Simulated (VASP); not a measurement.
# LiBe (P2_1/m) in VASP: a series of runs

Runs on LiBe. Level: r2SCAN. Tasks: single point, relaxation of cell and atoms.

Everything below comes from runs of VASP 6.6.1. Logs are shortened: lines on timing, memory, paths and dates and some standing lists are left out, and cuts for length are marked.

## 1. The cell of the first run

It takes space group P2_1/m (No. 11, monoclinic). Conventional cell: a = 2.275 Å, b = 3.558 Å, c = 5.986 Å, α = 90.00°, β = 95.41°, γ = 90.00°. Li (site symmetry m) has 6 Li at 2.28 to 3.02 Å and 6 Be at 2.35 to 3.13 Å within 3.2 Å. Within 2.9 Å of Be (site symmetry m) lie 6 Be at 2.22 to 2.28 Å and 5 Li at 2.35 to 2.71 Å.

## 2. Single point, r2SCAN

POSCAR reads:

```
LiBe
1.0
    2.2751188016      0.0000000000     -0.0330895551
    0.0000000000      3.5575129818      0.0000000000
   -0.4775522043      0.0000000000      5.9666335960
Li Be
2 2
Direct
    0.7446238975      0.2500000000      0.1704054882
    0.2553761025      0.7500000000      0.8295945118
    0.7574400594      0.2500000000      0.5627682485
    0.2425599406      0.7500000000      0.4372317515
```

INCAR.step1 reads:

```
SYSTEM = LiBe
  PREC = Accurate
  ENCUT = 520
  ISMEAR = 1
  SIGMA = 0.02
  LREAL = .False.
  LASPH = .True.
  NELM = 80
  NBANDS = 13
  GGA = PE
  ALGO = Normal
  EDIFF = 1E-4
  LWAVE = .True.
  LCHARG = .False.
```

INCAR.step2 reads:

```
SYSTEM = LiBe
  PREC = Accurate
  ENCUT = 520
  EDIFF = 1E-6
  ISMEAR = 1
  SIGMA = 0.02
  LREAL = .False.
  LASPH = .True.
  NELM = 80
  ALGO = Normal
  ISIF = 2
  LWAVE = .False.
  LCHARG = .True.
  METAGGA = R2SCAN
  LMIXTAU = .True.
  LELF = .True.
  LVHAR = .True.
  NBANDS = 13
  ISTART = 1
```

KPOINTS reads:

```
regular mesh
0
Gamma
  9 6 4
  0 0 0
```

Potentials or basis: VASP PAW PBE potentials, release 64 (Li_sv, Be).

Command:

```console
> cat potpaw_PBE.64/Li_sv/POTCAR potpaw_PBE.64/Be/POTCAR > POTCAR
> cp INCAR.step1 INCAR
> mpirun -np 1 vasp_std > vasp.out
> cp INCAR.step2 INCAR
> mpirun -np 1 vasp_std > vasp.out
```

OUTCAR:

```text
SYSTEM = LiBe
   PREC = Accurate
   ENCUT = 520
   EDIFF = 1E-6
   ISMEAR = 1
   LREAL = .False.
   LASPH = .True.
   NELM = 80
   ISIF = 2
   METAGGA = R2SCAN
   ISTART = 1

 ion  position               nearest neighbor table
   1  0.745  0.250  0.170-   3 2.35
   2  0.255  0.750  0.830-   4 2.35
   3  0.757  0.250  0.563-   4 2.22   4 2.22   4 2.26   4 2.26   1 2.35
   4  0.243  0.750  0.437-   3 2.22   3 2.22   3 2.26   3 2.26   2 2.35

  LATTYP: Found a simple monoclinic cell.
 ALAT       =     2.2753594178
 B/A-ratio  =     1.5634949600
 C/A-ratio  =     2.6306674866
 COS(beta)  =    -0.0942697627

  Lattice vectors:

 A1 = (   2.2751188016,   0.0000000000,  -0.0330895551)
 A2 = (   0.0000000000,   3.5575129818,   0.0000000000)
 A3 = (  -0.4775522043,   0.0000000000,   5.9666335960)

Analysis of symmetry for initial positions (statically):
=====================================================================
 Subroutine PRICEL returns:
 Original cell was already a primitive cell.

 Routine SETGRP: Setting up the symmetry group for a
 simple monoclinic supercell.

 Subroutine GETGRP returns: Found  4 space group operations
 (whereof  2 operations were pure point group operations)
 out of a pool of  4 trial point group operations.

The static configuration has the point symmetry S_2 .
 The point group associated with its full space group is C_2h.

Analysis of symmetry for dynamics (positions and initial velocities):
=====================================================================
 Subroutine PRICEL returns:
 Original cell was already a primitive cell.

 Routine SETGRP: Setting up the symmetry group for a
 simple monoclinic supercell.

 Subroutine GETGRP returns: Found  4 space group operations
 (whereof  2 operations were pure point group operations)
 out of a pool of  4 trial point group operations.

The dynamic configuration has the point symmetry S_2 .
 The point group associated with its full space group is C_2h.

 Subroutine INISYM returns: Found  4 space group operations
 (whereof  2 operations are pure point group operations),
 and found     1 'primitive' translations

----------------------------------------------------------------------------------------

                                     Primitive cell

  volume of cell :      48.2363

  direct lattice vectors                    reciprocal lattice vectors
[... 96 lines left out ...]
   NFREE  =      0    steps in history (QN), initial steepest desc. (CG)
   ISIF   =      2    stress and relaxation
   ISYM   =      2    0-nonsym 1-usesym 2-fastsym
   POTIM  = 0.5000    time-step for ionic-motion
   TEBEG  =    0.0;   TEEND  =   0.0 temperature during run
   PSTRESS=    0.0 pullay stress
   NELECT =      10.0000    total number of electrons
   NUPDOWN=      -1.0000    fix difference up-down
   EMIN   =  10.00;   EMAX   =-10.00  energy-range for DOS
   EFERMI =   0.00;   METHOD = LEGACY
   ISMEAR =     1;   SIGMA  =   0.02  broadening in eV -4-tet -1-fermi 0-gaus
   EFERMI_NEDOS =   21; number of points for ismear=-14 and -15
   IALGO  =     38    algorithm
   IMIX   =      4    mixing-type and parameters
     AMIX     =   0.40;   BMIX     =  1.00
     AMIX_MAG =   1.60;   BMIX_MAG =  1.00
  volume/ion in A,a.u.               =      12.06        81.38
  Fermi-wavevector in a.u.,A,eV,Ry     =   0.968910  1.830975 12.772969  0.938787
  Thomas-Fermi vector in A             =   2.098919
   LORBIT       =      0    0 simple, 1 ext, 2 COOP (PROOUT), +10 PAW based schemes
   METAGGA = R2SCAN    functional components
   LHFCALC =     F    Hartree Fock is set to
   AEXX    =    0.0000 exact exchange contribution
   IVDW    =     0    specifies the selected vdW correction
   LEPSILON=     F    determine dielectric tensor
   LRPA    =     F    only Hartree local field effects (RPA)
 non-spin polarized calculation
 Methfessel and Paxton  Order N= 1 SIGMA  =   0.02
  energy-cutoff  :      520.00
  volume of cell :       48.24
 maximum number of plane-waves:      1323
 NGX is ok and might be reduce to    18
   NGX =  9   NGY = 13   NGZ = 23

 number of electron      10.0000006 magnetization

 Free energy of the ion-electron system (eV)
  ---------------------------------------------------
  ext. energy  EPLUGINS =         0.00000000
  ---------------------------------------------------
  free energy    TOTEN  =       -12.82037991 eV

  energy without entropy =      -12.82043584  energy(sigma->0) =      -12.82039855

 E-fermi :   2.9010     XC(G=0):  -9.2206

 val. band max:        2.8822322320   @ k =  -0.2222   0.3333   0.2500
 cond. band min:       2.9242387437   @ k =   0.4444   0.0000   0.2500
 fundamental gap:      0.0420065117
 Fermi energy:         2.9009875554

 k-point     1 :       0.0000    0.0000    0.0000
  band No.  band energies     occupation
      1     -45.1348      2.00000
      2     -45.1128      2.00000
      3      -5.2672      2.00000
      4      -0.5362      2.00000
      5       0.3945      2.00000
      6       2.2963      2.00000
      7       7.7479      0.00000
      8       9.0808      0.00000
      9       9.4100      0.00000
     10       9.4402      0.00000
     11      13.1412      0.00000
     12      13.9362      0.00000
     13      14.4758      0.00000
[... 354 lines left out ...]
  band No.  band energies     occupation
      1     -45.0473      2.00000
      2     -45.0352      2.00000
      3      -2.6862      2.00000
      4       1.1536      2.00000
      5       4.2690      0.00000
      6       5.1728      0.00000
      7       5.6663      0.00000
      8       8.4809      0.00000
      9      10.9411      0.00000
     10      10.9993      0.00000
     11      12.4085      0.00000
     12      12.6828      0.00000
     13      14.8216      0.00000

 [... further k-points ...]
[... 5 lines left out ...]
  --------------------------------------------------------------------------------------
  -------------------------------------------------------------------------------------
  Total       -0.0691048     -0.0805035     -0.0612807      0.0000000      0.0000000     -0.0419473
  in kB       -2.2953263     -2.6739388     -2.0354482      0.0000000      0.0000000     -1.3932864
  external PRESSURE =      -2.3349044 kB  Pullay stress =       0.0000000 kB

 VOLUME and BASIS-vectors are now :
 -----------------------------------------------------------------------------
  energy-cutoff  :      520.00
  volume of cell :       48.24
      direct lattice vectors                 reciprocal lattice vectors
     2.275118802  0.000000000 -0.033089555     0.440049734  0.000000000  0.035220316
     0.000000000  3.557512982  0.000000000     0.000000000  0.281095250  0.000000000
    -0.477552204  0.000000000  5.966633596     0.002440413  0.000000000  0.167794018

 POSITION                                       TOTAL-FORCE (eV/Angst)
 -----------------------------------------------------------------------------------
      1.61273      0.88938      0.99211         0.014908     -0.000000     -0.015093
      0.18484      2.66813      4.94144        -0.014908      0.000000      0.015093
      1.45451      0.88938      3.33277        -0.002750     -0.000000      0.006652
      0.34305      2.66813      2.60078         0.002750     -0.000000     -0.006652
 -----------------------------------------------------------------------------------
    total drift:                                0.000000      0.000000      0.000000

  FREE ENERGIE OF THE ION-ELECTRON SYSTEM (eV)
  ---------------------------------------------------
  free  energy   TOTEN  =       -12.8203799065 eV

  energy  without entropy=      -12.8204358389  energy(sigma->0) =      -12.82039855
```

OUTCAR.step1:

```text
SYSTEM = LiBe
   PREC = Accurate
   ENCUT = 520
   ISMEAR = 1
   LREAL = .False.
   LASPH = .True.
   NELM = 80
[... 617 lines left out ...]
      0.18484      2.66813      4.94144         0.003505     -0.000000      0.013104
      1.45451      0.88938      3.33277        -0.007676     -0.000000      0.001639
      0.34305      2.66813      2.60078         0.007676     -0.000000     -0.001639
 -----------------------------------------------------------------------------------
    total drift:                                0.000000      0.000000      0.000000

  FREE ENERGIE OF THE ION-ELECTRON SYSTEM (eV)
  ---------------------------------------------------
  free  energy   TOTEN  =       -10.7283407413 eV

  energy  without entropy=      -10.7282551012  energy(sigma->0) =      -10.72831219
```

It took 2.4 min on 1 thread of Intel Xeon Platinum 8488C (Sapphire Rapids), shared host; peak memory 0.18 GiB.

What came out:

- Free energy: -12.8204 eV
- Largest force: 0.021 eV/Å
- Band gap on the k mesh: zero (bands 5 and 6 overlap by 5.56 eV)

Forces in eV/Å, atoms in the order of the input:
```
Li   0.015  0.000 -0.015
Li  -0.015  0.000  0.015
Be  -0.003  0.000  0.007
Be   0.003  0.000 -0.007
```

Caveat: the cutoff is under 1.25 times the usual one of these potentials, so pressure, stress and relaxed cells hold a basis-set (Pulay) error; the PAW data sets were made with another functional, which shifts forces and pressure a little.

## 3. Relaxation of cell and atoms, r2SCAN

This run uses another cell than the first one, of 11.43 Å³/atom.

POSCAR reads:

```
LiBe
1.0
    2.2959860000      0.0000000000      0.0000000000
    0.0000000000      3.6127730000      0.0000000000
   -0.4017430000      0.0000000000      5.5135260000
Li Be
2 2
Direct
    0.7368480000      0.2500000000      0.1548580000
    0.2631520000      0.7500000000      0.8451420000
    0.7564180000      0.2500000000      0.5761720000
    0.2435820000      0.7500000000      0.4238280000
```

INCAR.step1 reads:

```
PREC = Accurate
ENCUT = 600
ISMEAR = 1
SIGMA = 0.02
LREAL = False
LASPH = True
NELM = 100
GGA = PE
ALGO = Normal
EDIFF = 1E-4
LWAVE = True
LCHARG = False
```

INCAR.step2 reads:

```
PREC = Accurate
ENCUT = 600
EDIFF = 1E-7
ISMEAR = 1
SIGMA = 0.02
LREAL = False
LASPH = True
NELM = 100
ALGO = Normal
ISIF = 3
LWAVE = False
LCHARG = False
METAGGA = R2SCAN
LMIXTAU = True
IBRION = 2
NSW = 60
EDIFFG = -0.01
ISTART = 1
```

KPOINTS reads:

```
regular mesh
0
Gamma
  9 6 4
```

Potentials or basis: VASP PAW PBE potentials, release 64 (Li_sv, Be).

Command:

```console
> cat potpaw_PBE.64/Li_sv/POTCAR potpaw_PBE.64/Be/POTCAR > POTCAR
> cp INCAR.step1 INCAR
> mpirun -np 1 vasp_std > vasp.out
> cp INCAR.step2 INCAR
> mpirun -np 1 vasp_std > vasp.out
```

OUTCAR:

```text
PREC = Accurate
   ENCUT = 600
   EDIFF = 1E-7
   ISMEAR = 1
   LREAL = False
   LASPH = True
   NELM = 100
   ISIF = 3
   METAGGA = R2SCAN
   IBRION = 2
   NSW = 60
   EDIFFG = -0.01
   ISTART = 1

 ion  position               nearest neighbor table
   1  0.737  0.250  0.155-   3 2.33
   2  0.263  0.750  0.845-   4 2.33
   3  0.756  0.250  0.576-   4 2.28   4 2.28   4 2.32   4 2.32   1 2.33
   4  0.244  0.750  0.424-   3 2.28   3 2.28   3 2.32   3 2.32   2 2.33

  LATTYP: Found a simple monoclinic cell.
 ALAT       =     2.2959860000
 B/A-ratio  =     1.5735169988
 C/A-ratio  =     2.4077425225
 COS(beta)  =    -0.0726723225

  Lattice vectors:

 A1 = (   2.2959860000,   0.0000000000,   0.0000000000)
 A2 = (   0.0000000000,   3.6127730000,   0.0000000000)
[... 381 lines left out ...]
  free energy    TOTEN  =       -12.81092833 eV

  energy without entropy =      -12.81087336  energy(sigma->0) =      -12.81091001

 E-fermi :   3.2158     XC(G=0):  -9.4116

 val. band max:        3.2100466238   @ k =   0.4444   0.1667   0.5000
 cond. band min:       3.2857594714   @ k =   0.3333   0.0000   0.0000
 fundamental gap:      0.0757128475
 Fermi energy:         3.2158249912

 k-point     1 :       0.0000    0.0000    0.0000
  band No.  band energies     occupation
      1     -44.7699      2.00000
      2     -44.7309      2.00000
      3      -4.9854      2.00000
      4      -0.1450      2.00000
      5       0.7867      2.00000
      6       2.3939      2.00000
      7       7.7324      0.00000
      8       9.2873      0.00000
      9       9.5024      0.00000
[... 265 lines left out ...]
 k-point    24 :       0.3333    0.0000    0.2500
  band No.  band energies     occupation
      1     -44.6804      2.00000
      2     -44.6595      2.00000
      3      -2.4077      2.00000
      4       1.4033      2.00000
      5       4.4271      0.00000
      6       5.4354      0.00000
      7       5.7713      0.00000
      8       9.4600      0.00000
      9      10.7167      0.00000

 [... further k-points ...]
[... 5 lines left out ...]
  --------------------------------------------------------------------------------------
  -------------------------------------------------------------------------------------
  Total       -0.0030967     -0.0158928      0.0294445      0.0000000      0.0000000     -0.0284753
  in kB       -0.1072787     -0.5505784      1.0200545      0.0000000      0.0000000     -0.9864773
  external PRESSURE =       0.1207325 kB  Pullay stress =       0.0000000 kB
[... 19 lines left out ...]
  FREE ENERGIE OF THE ION-ELECTRON SYSTEM (eV)
  ---------------------------------------------------
  free  energy   TOTEN  =       -12.8109283334 eV

  energy  without entropy=      -12.8108733552  energy(sigma->0) =      -12.81091001

 reached required accuracy - stopping structural energy minimisation
```

OUTCAR.step1:

```text
PREC = Accurate
   ENCUT = 600
   ISMEAR = 1
   LREAL = False
   LASPH = True
[... 522 lines left out ...]
      1.62958      0.90319      0.85381        -0.000572      0.000000      0.036852
      0.26466      2.70958      4.65971         0.000572     -0.000000     -0.036852
      1.50525      0.90319      3.17674         0.000445     -0.000000     -0.034007
      0.38899      2.70958      2.33679        -0.000445     -0.000000      0.034007
 -----------------------------------------------------------------------------------
    total drift:                                0.000000      0.000000     -0.000000

  FREE ENERGIE OF THE ION-ELECTRON SYSTEM (eV)
  ---------------------------------------------------
  free  energy   TOTEN  =       -10.7222795781 eV

  energy  without entropy=      -10.7221902180  energy(sigma->0) =      -10.72224979
```

OSZICAR.step1:

```text
N       E                     dE             d eps       ncg     rms          rms(c)
DAV:   1     0.185668441832E+02    0.18567E+02   -0.52588E+03  1368   0.118E+03
DAV:   2    -0.687648790489E+01   -0.25443E+02   -0.24621E+02  1707   0.158E+02
DAV:   3    -0.108298496443E+02   -0.39534E+01   -0.39197E+01  2343   0.550E+01
DAV:   4    -0.110196174490E+02   -0.18977E+00   -0.18957E+00  1811   0.116E+01
DAV:   5    -0.110224505209E+02   -0.28331E-02   -0.28328E-02  2078   0.149E+00    0.176E+00
DAV:   6    -0.107314524536E+02    0.29100E+00   -0.81937E-01  1561   0.340E+00    0.683E-01
DAV:   7    -0.107222881790E+02    0.91643E-02   -0.61487E-02  2271   0.134E+00    0.391E-01
DAV:   8    -0.107223636974E+02   -0.75518E-04   -0.77018E-03  2074   0.545E-01    0.815E-02
DAV:   9    -0.107222765758E+02    0.87122E-04   -0.11916E-03  1694   0.197E-01    0.237E-02
DAV:  10    -0.107222795781E+02   -0.30023E-05   -0.40478E-05   908   0.508E-02
   1 F= -.10722280E+02 E0= -.10722250E+02  d E =-.893601E-04
```

Wall time 22 min (1 thread of Intel Xeon Platinum 8488C (Sapphire Rapids), shared host); peak memory 0.2 GiB.

Results:

| Quantity | Value |
| --- | --- |
| Free energy | -12.8109 eV |
| Relaxed volume | 11.56 Å³/atom |
| Relaxed cell | a = 2.287 Å, b = 3.613 Å, c = 5.602 Å, α = 90.00°, β = 92.33°, γ = 90.00° |
| Space group after relaxing (to 0.1 Å) | P2_1/m (No. 11) |
| Energy gained by relaxing | 1.4 meV/atom |
| Ionic steps | 16 |
| Pressure after relaxing | 0.0 GPa |
| Largest force after relaxing | 0.005 eV/Å |
| Band gap on the k mesh | zero (bands 5 and 6 overlap by 5.99 eV) |

Forces in eV/Å, atoms in the order of the input:
```
Li   0.003  0.000  0.004
Li  -0.003  0.000 -0.004
Be   0.002  0.000  0.001
Be  -0.002  0.000 -0.001
```

The path:
```tsv
step	energy change (eV)	largest force (eV/Å)	pressure (GPa)	volume (Å³)
1	0.0000	0.0377	0.15	45.73
2	-0.0019	0.0308	0.12	45.81
3	-0.0023	0.0327	0.10	45.85
4	-0.0023	0.0334	0.09	45.86
5	-0.0029	0.0203	0.05	45.92
6	-0.0038	0.0192	-0.11	46.12
7	-0.0044	0.0524	-0.08	46.10
8	-0.0044	0.0702	0.20	46.03
9	-0.0049	0.0651	0.01	46.07
10	-0.0052	0.0483	0.10	46.06
11	-0.0053	0.0307	0.18	46.05
12	-0.0055	0.0165	0.13	46.12
13	-0.0056	0.0090	0.10	46.15
14	-0.0056	0.0103	0.05	46.22
15	-0.0056	0.0069	0.07	46.20
16	-0.0057	0.0051	0.01	46.25
```

Final structure:
```cif
data_structure
_symmetry_space_group_name_H-M 'P 1'
_symmetry_Int_Tables_number 1
_cell_length_a 2.2870
_cell_length_b 3.6126
_cell_length_c 5.6023
_cell_angle_alpha 90.000
_cell_angle_beta 92.328
_cell_angle_gamma 90.000
_cell_volume 46.25
loop_
_atom_site_label
_atom_site_type_symbol
_atom_site_fract_x
_atom_site_fract_y
_atom_site_fract_z
_atom_site_occupancy
Li1 Li 0.72939 0.25000 0.15785 1
Li2 Li 0.27061 0.75000 0.84215 1
Be1 Be 0.75556 0.25000 0.57342 1
Be2 Be 0.24444 0.75000 0.42658 1
```

Levels at points of the mesh, in eV from the Fermi level:
| k point | band 2 | band 3 | band 4 | band 5 | band 6 | band 7 | band 8 | band 9 |
| --- | --- | --- | --- | --- | --- | --- | --- | --- |
| (0.00, 0.00, 0.00) | -47.95 | -8.20 | -3.36 | -2.43 | -0.82 | 4.52 | 6.07 | 6.29 |
| (0.00, 0.50, 0.00) | -47.96 | -5.95 | -5.95 | -2.25 | -2.25 | 2.40 | 2.40 | 11.49 |
| (0.00, 0.00, 0.50) | -47.95 | -8.11 | -4.67 | -0.63 | 0.74 | 2.36 | 3.71 | 5.33 |
| (0.00, 0.50, 0.50) | -47.96 | -5.89 | -5.89 | -2.64 | -2.64 | 4.01 | 4.01 | 7.67 |

Caveat: the cutoff is under 1.25 times the usual one of these potentials, so pressure, stress and relaxed cells hold a basis-set (Pulay) error; the PAW data sets were made with another functional, which shifts forces and pressure a little.

The gap in the log of VASP goes by the Fermi energy; the results here count the filled bands.